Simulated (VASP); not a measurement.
# Fe2B (I4/mcm) in VASP: single point with PBEsol

Aim: the single point of Fe2B with PBEsol.

Everything below comes from runs of VASP 6.6.1. Logs are shortened: lines on timing, memory, paths and dates and some standing lists are left out, and cuts for length are marked.

## Step 1: The cell of the first run

Symmetry: I4/mcm, No. 140, tetragonal system. The conventional cell has a = 4.822 Å, b = 4.822 Å, c = 3.906 Å, α = 90.00°, β = 90.00°, γ = 90.00°. Fe (site symmetry m2m) has 4 B at 2.06 Å and 11 Fe at 2.19 to 2.56 Å within 2.7 Å. B (site symmetry 422) has 2 B at 1.95 Å and 8 Fe at 2.06 Å within 2.6 Å.

## Step 2: Single point, PBEsol, collinear spin, ferromagnetic start (7.57 Å³/atom)

INCAR

```
ALGO = Normal
EDIFF = 1E-7
ENCUT = 520
GGA = PS
ISIF = 2
ISMEAR = 0
ISPIN = 2
LASPH = True
LCHARG = False
LMAXMIX = 4
LORBIT = 11
LREAL = False
LWAVE = False
MAGMOM = 1.81 1.81 1.81 1.81 0 0
NBANDS = 32
NELM = 150
PREC = Accurate
SIGMA = 0.1
```

KPOINTS

```
k-points
0
Gamma
  12 12 12
```

POSCAR

```
Fe2B
1.0
   -2.4107739222      2.4107739222      1.9532170230
    2.4107739222     -2.4107739222      1.9532170230
    2.4107739222      2.4107739222     -1.9532170230
Fe B
4 2
Direct
    0.1605917661      0.6605917661      0.8211835322
    0.3394082339      0.1605917661      0.5000000000
    0.8394082339      0.3394082339      0.1788164678
    0.6605917661      0.8394082339      0.5000000000
    0.7500000000      0.7500000000      0.0000000000
    0.2500000000      0.2500000000      0.0000000000
```

Potentials or basis: VASP PAW PBE potentials, release 64 (Fe, B).

Run with:

```sh
$ cat potpaw_PBE.64/Fe/POTCAR potpaw_PBE.64/B/POTCAR > POTCAR
$ mpirun -np 1 vasp_std > vasp.out
```

OUTCAR:

```text
EDIFF = 1E-7
   ENCUT = 520
   GGA = PS
   ISIF = 2
   ISMEAR = 0
   ISPIN = 2
   LASPH = True
   LORBIT = 11
   LREAL = False
   NELM = 150
   PREC = Accurate

 ion  position               nearest neighbor table
   1  0.161  0.661  0.821-   5 2.06   6 2.06   5 2.06   6 2.06   3 2.19   3 2.30   3 2.30   2 2.49
                             4 2.49   4 2.49   2 2.49   2 2.56   4 2.56   2 2.56   4 2.56
   2  0.339  0.161  0.500-   5 2.06   6 2.06   6 2.06   5 2.06   4 2.19   4 2.30   4 2.30   1 2.49
                             3 2.49   1 2.49   3 2.49   1 2.56   3 2.56   3 2.56   1 2.56
   3  0.839  0.339  0.179-   5 2.06   6 2.06   5 2.06   6 2.06   1 2.19   1 2.30   1 2.30   2 2.49
                             4 2.49   4 2.49   2 2.49   2 2.56   4 2.56   4 2.56   2 2.56
   4  0.661  0.839  0.500-   6 2.06   5 2.06   5 2.06   6 2.06   2 2.19   2 2.30   2 2.30   1 2.49
                             3 2.49   1 2.49   3 2.49   1 2.56   3 2.56   1 2.56   3 2.56
   5  0.750  0.750  0.000-   6 1.95   6 1.95   1 2.06   3 2.06   1 2.06   3 2.06   4 2.06   2 2.06
                             4 2.06   2 2.06
   6  0.250  0.250  0.000-   5 1.95   5 1.95   1 2.06   3 2.06   1 2.06   3 2.06   2 2.06   4 2.06
                             4 2.06   2 2.06

  LATTYP: Found a body centered tetragonal cell.
 ALAT       =     4.8215478444
 C/A-ratio  =     0.8102033148

  Lattice vectors:

 A1 = (  -2.4107739222,   2.4107739222,   1.9532170230)
 A2 = (   2.4107739222,  -2.4107739222,   1.9532170230)
 A3 = (   2.4107739222,   2.4107739222,  -1.9532170230)

Analysis of symmetry for initial positions (statically):
=====================================================================
 Subroutine PRICEL returns:
 Original cell was already a primitive cell.

 Routine SETGRP: Setting up the symmetry group for a
 body centered tetragonal supercell.

 Subroutine GETGRP returns: Found 16 space group operations
 (whereof  8 operations were pure point group operations)
 out of a pool of 16 trial point group operations.

The static configuration has the point symmetry C_4h.
 The point group associated with its full space group is D_4h.

Analysis of symmetry for dynamics (positions and initial velocities):
=====================================================================
 Subroutine PRICEL returns:
 Original cell was already a primitive cell.

 Routine SETGRP: Setting up the symmetry group for a
 body centered tetragonal supercell.

 Subroutine GETGRP returns: Found 16 space group operations
 (whereof  8 operations were pure point group operations)
 out of a pool of 16 trial point group operations.

The dynamic configuration has the point symmetry C_4h.
 The point group associated with its full space group is D_4h.

Analysis of structural, dynamic, and magnetic symmetry:
[... 162 lines left out ...]
  ---------------------------------------------------
  ext. energy  EPLUGINS =         0.00000000
  ---------------------------------------------------
  free energy    TOTEN  =       -51.28001046 eV

  energy without entropy =      -51.25371866  energy(sigma->0) =      -51.26686456

 E-fermi :   9.1094     XC(G=0): -14.5463

 val. band max:        9.1091727825   @ k =  -0.0833   0.3333   0.0833
 cond. band min:       9.1100520051   @ k =   0.2500   0.1667   0.0833
 fundamental gap:      0.0008792226
 Fermi energy:         9.1093893825

 spin component 1

 k-point     1 :       0.0000    0.0000    0.0000
  band No.  band energies     occupation
      1      -4.3762      1.00000
      2       1.8453      1.00000
      3       3.2697      1.00000
      4       3.4405      1.00000
      5       3.6367      1.00000
      6       3.6367      1.00000
[... 805 lines left out ...]
     30      19.1730      0.00000
     31      20.6356      0.00000

 [... further k-points ...]

 spin component 2

 k-point     1 :       0.0000    0.0000    0.0000
  band No.  band energies     occupation
      1      -4.3214      1.00000
      2       2.3188      1.00000
      3       3.4147      1.00000
      4       3.9217      1.00000
      5       4.0504      1.00000
      6       4.0504      1.00000
[... 805 lines left out ...]
     30      19.4908      0.00000
     31      20.8011      0.00000

 [... further k-points ...]

 [bands above 31 left out]

------------------------ aborting loop because EDIFF is reached ----------------------------------------

  FORCE on cell =-STRESS in cart. coord.  units (eV):
  Direction    XX          YY          ZZ          XY          YZ          ZX
  --------------------------------------------------------------------------------------
  -------------------------------------------------------------------------------------
  Total       12.1742398     12.1742398     12.1467454      0.0000000     -0.0000000      0.0000000
  in kB      429.5650837    429.5650837    428.5949482      0.0000000     -0.0000000      0.0000000
  external PRESSURE =     429.2417052 kB  Pullay stress =       0.0000000 kB

 VOLUME and BASIS-vectors are now :
 -----------------------------------------------------------------------------
  energy-cutoff  :      520.00
  volume of cell :       45.41
      direct lattice vectors                 reciprocal lattice vectors
    -2.410773922  2.410773922  1.953217023     0.000000000  0.207402277  0.255987939
     2.410773922 -2.410773922  1.953217023     0.207402277  0.000000000  0.255987939
     2.410773922  2.410773922 -1.953217023     0.207402277  0.207402277  0.000000000

 POSITION                                       TOTAL-FORCE (eV/Angst)
 -----------------------------------------------------------------------------------
      3.18507      0.77430     -0.00000        -0.043504     -0.043504      0.000000
      0.77430      1.63647      0.00000        -0.043504      0.043504     -0.000000
     -0.77430      1.63647      1.95322         0.043504      0.043504     -0.000000
      1.63647      0.77430      1.95322         0.043504     -0.043504      0.000000
      0.00000      0.00000      2.92983         0.000000      0.000000      0.000000
      0.00000      0.00000      0.97661         0.000000     -0.000000      0.000000
 -----------------------------------------------------------------------------------
    total drift:                               -0.000000     -0.000000      0.000000

  FREE ENERGIE OF THE ION-ELECTRON SYSTEM (eV)
  ---------------------------------------------------
  free  energy   TOTEN  =       -51.2800104565 eV

  energy  without entropy=      -51.2537186649  energy(sigma->0) =      -51.26686456

 total charge

# of ion       s       p       d       tot
------------------------------------------
    1        0.568   0.864   6.586   8.017
    2        0.568   0.864   6.586   8.017
    3        0.568   0.864   6.586   8.017
    4        0.568   0.864   6.586   8.017
    5        0.711   1.297   0.000   2.008
    6        0.711   1.297   0.000   2.008
--------------------------------------------------
tot          3.691   6.049  26.343  36.084

 magnetization (x)

# of ion       s       p       d       tot
------------------------------------------
    1       -0.003  -0.017   1.017   0.997
    2       -0.003  -0.017   1.017   0.997
    3       -0.003  -0.017   1.017   0.997
    4       -0.003  -0.017   1.017   0.997
    5       -0.013  -0.044   0.000  -0.057
    6       -0.013  -0.044   0.000  -0.057
--------------------------------------------------
tot         -0.037  -0.156   4.068   3.874
```

Run time: 9.7 min. Hardware: 1 thread of Intel Xeon Platinum 8275CL at 3.00GHz (Skylake/Cascade Lake), shared host; peak memory 0.43 GiB.

Results:

```yaml
Free_energy: -51.2800 eV
Pressure: 42.9 GPa
Largest_force: 0.062 eV/Å
Net_moment: 3.95 μB per cell
Site_moments: Fe +1.00; B -0.06 μB
Valence_electrons_inside_the_program's_atomic_spheres: Fe 8.02; B 2.01
```

Forces on the atoms (eV/Å):
```
Fe  -0.044 -0.044  0.000
Fe  -0.044  0.044  0.000
Fe   0.044  0.044  0.000
Fe   0.044 -0.044  0.000
B    0.000  0.000  0.000
B    0.000  0.000  0.000
```

Levels at points of the mesh, in eV from the Fermi level:
Spin up:
```
           k point  band 18  band 19  band 20  band 21  band 22  band 23  band 24  band 25
(0.00, 0.00, 0.00)    -0.99    -0.59    -0.59     0.10     1.23     2.44     2.44     4.38
(0.50, 0.00, 0.00)    -0.68    -0.52    -0.52    -0.15    -0.15     0.30     0.30     2.98
(0.50, 0.50, 0.00)    -1.15    -0.44    -0.23     0.20     0.28     1.32     1.93     2.51
(0.50, 0.50, 0.50)    -1.42    -0.52     0.01     0.01     0.17     0.30     0.30     0.40
```
Spin down:
```tsv
k point	band 13	band 14	band 15	band 16	band 17	band 18	band 19	band 20	band 21	band 22
(0.00, 0.00, 0.00)	-1.44	-1.17	-0.92	-0.77	-0.77	0.15	0.48	0.48	1.05	2.36
(0.50, 0.00, 0.00)	-2.12	-2.12	-0.68	-0.68	0.23	0.23	0.62	0.62	0.80	0.80
(0.50, 0.50, 0.00)	-1.57	-1.38	-1.17	-0.62	-0.36	-0.08	0.74	0.93	1.29	1.32
(0.50, 0.50, 0.50)	-2.02	-2.02	-1.15	-1.07	-0.42	-0.42	0.63	0.95	0.95	1.07
```

Caveat: the cell stands under pressure; the PAW data sets were made with another functional, which shifts forces and pressure a little.
